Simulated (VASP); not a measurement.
# TiPd3 (Pm-3m) in VASP: single point with PBEsol

Aim: the single point of TiPd3 with PBEsol.

All numbers are computed with VASP 6.6.1; they aren't measurements. Logs are shortened: lines on timing, memory, paths and dates and some standing lists are left out, and cuts for length are marked.

### Step 1. The cell of the first run

The structure is cubic, space group Pm-3m (No. 221). Conventional cell: a = 3.975 Å, b = 3.975 Å, c = 3.975 Å, α = 90.00°, β = 90.00°, γ = 90.00°. Within 3.7 Å of Ti (site symmetry m-3m) lie 12 Pd at 2.81 Å. Within 3.7 Å of Pd (site symmetry 4/mmm) lie 4 Ti at 2.81 Å and 8 Pd at 2.81 Å.

### Step 2. Single point, PBEsol (Rh replaced by Pd, lengths x 0.991, strained)

The input, INCAR:

```
PREC = Accurate ; ENCUT = 520
EDIFF = 1E-7 ; ISMEAR = 0
SIGMA = 0.1 ; LREAL = False
LASPH = True ; NELM = 80
ALGO = Normal ; ISIF = 2
LWAVE = False ; LCHARG = False
GGA = PS ; NBANDS = 29
```

The input, KPOINTS:

```
regular mesh
0
Gamma
  10 10 10
```

The input, POSCAR:

```
TiPd3
1.0
    3.9752103878      0.0000000000      0.0000000000
    0.0000000000      3.9752103878      0.0000000000
    0.0000000000      0.0000000000      3.9752103878
Ti Pd
1 3
Direct
    0.0000000000      0.0000000000      0.0000000000
    0.0000000000      0.5000000000      0.5000000000
    0.5000000000      0.0000000000      0.5000000000
    0.5000000000      0.5000000000      0.0000000000
```

Potentials or basis: VASP PAW PBE potentials, release 64 (Ti_sv, Pd).

Command:

```
cat potpaw_PBE.64/Ti_sv/POTCAR potpaw_PBE.64/Pd/POTCAR > POTCAR
mpirun -np 1 vasp_std > vasp.out
```

OUTCAR:

```text
PREC = Accurate
   ENCUT = 520
   EDIFF = 1E-7
   ISMEAR = 0
   LREAL = False
   LASPH = True
   NELM = 80
   ISIF = 2
   GGA = PS

 ion  position               nearest neighbor table
   1  0.000  0.000  0.000-   2 2.81   3 2.81   4 2.81   2 2.81   3 2.81   2 2.81   4 2.81   2 2.81
                             3 2.81   4 2.81   3 2.81   4 2.81
   2  0.000  0.500  0.500-   1 2.81   3 2.81   4 2.81   1 2.81   4 2.81   1 2.81   3 2.81   1 2.81
                             3 2.81   4 2.81   4 2.81   3 2.81
   3  0.500  0.000  0.500-   1 2.81   2 2.81   4 2.81   1 2.81   4 2.81   2 2.81   4 2.81   4 2.81
                             1 2.81   2 2.81   1 2.81   2 2.81
   4  0.500  0.500  0.000-   1 2.81   2 2.81   3 2.81   2 2.81   3 2.81   1 2.81   3 2.81   3 2.81
                             1 2.81   2 2.81   2 2.81   1 2.81

  LATTYP: Found a simple cubic cell.
 ALAT       =     3.9752103878

  Lattice vectors:

 A1 = (   3.9752103878,   0.0000000000,   0.0000000000)
 A2 = (   0.0000000000,   3.9752103878,   0.0000000000)
 A3 = (   0.0000000000,   0.0000000000,   3.9752103878)

Analysis of symmetry for initial positions (statically):
=====================================================================
 Subroutine PRICEL returns:
 Original cell was already a primitive cell.

 Routine SETGRP: Setting up the symmetry group for a
 simple cubic supercell.

 Subroutine GETGRP returns: Found 48 space group operations
 (whereof 48 operations were pure point group operations)
 out of a pool of 48 trial point group operations.

The static configuration has the point symmetry O_h .

Analysis of symmetry for dynamics (positions and initial velocities):
=====================================================================
 Subroutine PRICEL returns:
 Original cell was already a primitive cell.

 Routine SETGRP: Setting up the symmetry group for a
 simple cubic supercell.

 Subroutine GETGRP returns: Found 48 space group operations
 (whereof 48 operations were pure point group operations)
 out of a pool of 48 trial point group operations.

The dynamic configuration has the point symmetry O_h .

 Subroutine INISYM returns: Found 48 space group operations
 (whereof 48 operations are pure point group operations),
 and found     1 'primitive' translations

----------------------------------------------------------------------------------------

                                     Primitive cell

  volume of cell :      62.8175

  direct lattice vectors                    reciprocal lattice vectors
     3.975210388  0.000000000  0.000000000     0.251559013  0.000000000  0.000000000
     0.000000000  3.975210388  0.000000000     0.000000000  0.251559013  0.000000000
     0.000000000  0.000000000  3.975210388     0.000000000  0.000000000  0.251559013

  length of vectors
     3.975210388  3.975210388  3.975210388     0.251559013  0.251559013  0.251559013

  position of ions in fractional coordinates (direct lattice)
     0.000000000  0.000000000  0.000000000
     0.000000000  0.500000000  0.500000000
     0.500000000  0.000000000  0.500000000
     0.500000000  0.500000000  0.000000000

  ion indices of the primitive-cell ions
   primitive index   ion index
                 1           1
                 2           2
                 3           3
                 4           4

----------------------------------------------------------------------------------------

 KPOINTS: regular mesh

Automatic generation of k-mesh.
 Grid dimensions read from file:
 generate k-points for:   10   10   10

 Generating k-lattice:

  Cartesian coordinates                     Fractional coordinates (reciprocal lattice)
     0.025155901  0.000000000  0.000000000     0.100000000  0.000000000  0.000000000
     0.000000000  0.025155901  0.000000000     0.000000000  0.100000000  0.000000000
     0.000000000  0.000000000  0.025155901     0.000000000  0.000000000  0.100000000

  Length of vectors
     0.025155901  0.025155901  0.025155901

  Shift w.r.t. Gamma in fractional coordinates (k-lattice)
     0.000000000  0.000000000  0.000000000

 Subroutine IBZKPT returns following result:
 ===========================================

 Found     56 irreducible k-points:

 Following reciprocal coordinates:
            Coordinates               Weight
  0.000000  0.000000  0.000000      1.000000
  0.100000  0.000000  0.000000      6.000000
  0.200000  0.000000  0.000000      6.000000
  0.300000  0.000000  0.000000      6.000000
  0.400000  0.000000  0.000000      6.000000
  0.500000  0.000000  0.000000      3.000000
[... 16 lines left out ...]
  0.200000  0.100000  0.100000     24.000000
  0.300000  0.100000  0.100000     24.000000
 [... further k-points ...]
   k-points           NKPTS =     56   k-points in BZ     NKDIM =     56   number of bands    NBANDS=     29
   number of dos      NEDOS =    301   number of ions     NIONS =      4
   total plane-waves  NPLWV =  27000
   dimension x,y,z NGX =    30 NGY =   30 NGZ =   30
   dimension x,y,z NGXF=    60 NGYF=   60 NGZF=   60
   ions per type =               1   3
   NGX,Y,Z   is equivalent  to a cutoff of  12.55, 12.55, 12.55 a.u.
   NGXF,Y,Z  is equivalent  to a cutoff of  25.09, 25.09, 25.09 a.u.
 SYSTEM =  unknown system
   PREC   = accura    normal or accurate (medium, high low for compatibility)
   ISTART =      0    job   : 0-new  1-cont  2-samecut
   ICHARG =      2    charge: 1-file 2-atom 10-const
   ISPIN  =      1    spin polarized calculation?
   LNONCOLLINEAR =      F non collinear calculations
   LSORBIT =      F    spin-orbit coupling
   LASPH  =      T    aspherical Exc in radial PAW
   ENCUT  =  520.0 eV  38.22 Ry    6.18 a.u.   7.39  7.39  7.39*2*pi/ulx,y,z
   NELM   =     80;   NELMIN=  2; NELMDL= -5     # of ELM steps
   EDIFF  = 0.1E-06   stopping-criterion for ELM
   LREAL  =      F    real-space projection
   EDIFFG = 0.1E-05   stopping-criterion for IOM
   NSW    =      0    number of steps for IOM
   IBRION =     -1    ionic relax: 0-MD 1-quasi-New 2-CG
   NFREE  =      0    steps in history (QN), initial steepest desc. (CG)
   ISIF   =      2    stress and relaxation
   ISYM   =      2    0-nonsym 1-usesym 2-fastsym
   POTIM  = 0.5000    time-step for ionic-motion
   TEBEG  =    0.0;   TEEND  =   0.0 temperature during run
   PSTRESS=    0.0 pullay stress
   NELECT =      42.0000    total number of electrons
   NUPDOWN=      -1.0000    fix difference up-down
   EMIN   =  10.00;   EMAX   =-10.00  energy-range for DOS
   EFERMI =   0.00;   METHOD = LEGACY
   ISMEAR =     0;   SIGMA  =   0.10  broadening in eV -4-tet -1-fermi 0-gaus
   EFERMI_NEDOS =   21; number of points for ismear=-14 and -15
   IALGO  =     38    algorithm
   IMIX   =      4    mixing-type and parameters
     AMIX     =   0.40;   BMIX     =  1.00
     AMIX_MAG =   1.60;   BMIX_MAG =  1.00
  volume/ion in A,a.u.               =      15.70       105.98
  Fermi-wavevector in a.u.,A,eV,Ry     =   1.431521  2.705183 27.881782  2.049253
  Thomas-Fermi vector in A             =   2.551249
   LORBIT       =      0    0 simple, 1 ext, 2 COOP (PROOUT), +10 PAW based schemes
   GGA     = PS    functional components
   LHFCALC =     F    Hartree Fock is set to
   AEXX    =    0.0000 exact exchange contribution
   IVDW    =     0    specifies the selected vdW correction
   LEPSILON=     F    determine dielectric tensor
   LRPA    =     F    only Hartree local field effects (RPA)
 non-spin polarized calculation
 Gauss-broadening in eV      SIGMA  =   0.10
  energy-cutoff  :      520.00
  volume of cell :       62.82
 maximum number of plane-waves:      1743
 NGX is ok and might be reduce to    30
   NGX = 15   NGY = 15   NGZ = 15

 number of electron      41.9999980 magnetization

 Free energy of the ion-electron system (eV)
  ---------------------------------------------------
  ext. energy  EPLUGINS =         0.00000000
  ---------------------------------------------------
  free energy    TOTEN  =       -28.69534873 eV

  energy without entropy =      -28.68702418  energy(sigma->0) =      -28.69118646

 E-fermi :   9.6859     XC(G=0): -12.7922

 val. band max:        9.6794867030   @ k =   0.5000   0.1000   0.1000
 cond. band min:       9.7027356313   @ k =   0.2000   0.1000   0.0000
 fundamental gap:      0.0232489282
 Fermi energy:         9.6858798618

 k-point     1 :       0.0000    0.0000    0.0000
  band No.  band energies     occupation
      1     -48.3652      2.00000
      2     -24.6557      2.00000
      3     -24.6557      2.00000
      4     -24.6557      2.00000
      5       2.1051      2.00000
      6       3.9823      2.00000
[... 21 lines left out ...]
     28      12.0241      0.00000
     29      18.8264      0.00000

 k-point     2 :       0.1000    0.0000    0.0000
  band No.  band energies     occupation
      1     -48.3651      2.00000
      2     -24.6573      2.00000
      3     -24.6559      2.00000
      4     -24.6559      2.00000
      5       2.2206      2.00000
      6       4.0468      2.00000
[... 21 lines left out ...]
     28      12.6436      0.00000
     29      18.7917      0.00000

 k-point     3 :       0.2000    0.0000    0.0000
  band No.  band energies     occupation
      1     -48.3648      2.00000
      2     -24.6617      2.00000
      3     -24.6563      2.00000
      4     -24.6563      2.00000
      5       2.5577      2.00000
      6       4.2255      2.00000
[... 21 lines left out ...]
     28      13.7000      0.00000
     29      18.6902      0.00000

 k-point     4 :       0.3000    0.0000    0.0000
  band No.  band energies     occupation
      1     -48.3645      2.00000
      2     -24.6671      2.00000
      3     -24.6569      2.00000
      4     -24.6569      2.00000
      5       3.0810      2.00000
      6       4.4320      2.00000
[... 597 lines left out ...]
     28      12.8258      0.00000
     29      19.4199      0.00000

 k-point    23 :       0.2000    0.1000    0.1000
  band No.  band energies     occupation
      1     -48.3647      2.00000
      2     -24.6620      2.00000
      3     -24.6581      2.00000
      4     -24.6575      2.00000
      5       2.7681      2.00000
      6       4.3372      2.00000
[... 21 lines left out ...]
     28      13.5509      0.00000
     29      18.9620      0.00000

 k-point    24 :       0.3000    0.1000    0.1000
  band No.  band energies     occupation
      1     -48.3644      2.00000
      2     -24.6669      2.00000
      3     -24.6587      2.00000
      4     -24.6579      2.00000
      5       3.2690      2.00000
      6       4.5602      2.00000
[... 21 lines left out ...]
     28      14.5241      0.00000
     29      18.1191      0.00000

 [... further k-points ...]

------------------------ aborting loop because EDIFF is reached ----------------------------------------

  FORCE on cell =-STRESS in cart. coord.  units (eV):
  Direction    XX          YY          ZZ          XY          YZ          ZX
  --------------------------------------------------------------------------------------
  -------------------------------------------------------------------------------------
  Total       -5.5151238     -5.5151238     -5.5151238      0.0000000     -0.0000000      0.0000000
  in kB     -140.6648203   -140.6648203   -140.6648203      0.0000000     -0.0000000      0.0000000
  external PRESSURE =    -140.6648203 kB  Pullay stress =       0.0000000 kB

 VOLUME and BASIS-vectors are now :
 -----------------------------------------------------------------------------
  energy-cutoff  :      520.00
  volume of cell :       62.82
      direct lattice vectors                 reciprocal lattice vectors
     3.975210388  0.000000000  0.000000000     0.251559013  0.000000000  0.000000000
     0.000000000  3.975210388  0.000000000     0.000000000  0.251559013  0.000000000
     0.000000000  0.000000000  3.975210388     0.000000000  0.000000000  0.251559013

 POSITION                                       TOTAL-FORCE (eV/Angst)
 -----------------------------------------------------------------------------------
      0.00000      0.00000      0.00000         0.000000      0.000000      0.000000
      0.00000      1.98761      1.98761         0.000000      0.000000      0.000000
      1.98761      0.00000      1.98761         0.000000      0.000000      0.000000
      1.98761      1.98761      0.00000         0.000000      0.000000      0.000000
 -----------------------------------------------------------------------------------
    total drift:                                0.000000      0.000000     -0.000000

  FREE ENERGIE OF THE ION-ELECTRON SYSTEM (eV)
  ---------------------------------------------------
  free  energy   TOTEN  =       -28.6953487278 eV

  energy  without entropy=      -28.6870241831  energy(sigma->0) =      -28.69118646
```

It took 41 s on 1 thread of AMD EPYC 9R45 (Zen 5), shared host; peak memory 0.2 GiB.

What came out:

```
Free energy            : -28.6953 eV
Pressure               : -14.1 GPa
Band gap on the k mesh : zero (bands 21 and 22 overlap by 1.11 eV)
```

Levels at points of the mesh, in eV from the Fermi level:
| k point | band 18 | band 19 | band 20 | band 21 | band 22 | band 23 | band 24 | band 25 |
| --- | --- | --- | --- | --- | --- | --- | --- | --- |
| (0.00, 0.00, 0.00) | -0.64 | -0.64 | -0.64 | 0.98 | 0.98 | 1.55 | 1.55 | 1.55 |
| (0.50, 0.00, 0.00) | -2.29 | -2.25 | -1.53 | -0.64 | -0.13 | -0.13 | 0.46 | 0.53 |
| (0.50, 0.50, 0.00) | -2.63 | -2.24 | -2.06 | -1.95 | 0.19 | 0.19 | 0.43 | 1.22 |
| (0.50, 0.50, 0.50) | -0.98 | -0.98 | 0.03 | 0.03 | 0.03 | 0.25 | 0.80 | 0.80 |

Caveat: the cell differs from its parent crystal (Rh replaced by Pd, lengths x 0.991, strained); the cell stands under tension; the PAW data sets were made with another functional, which shifts forces and pressure a little.
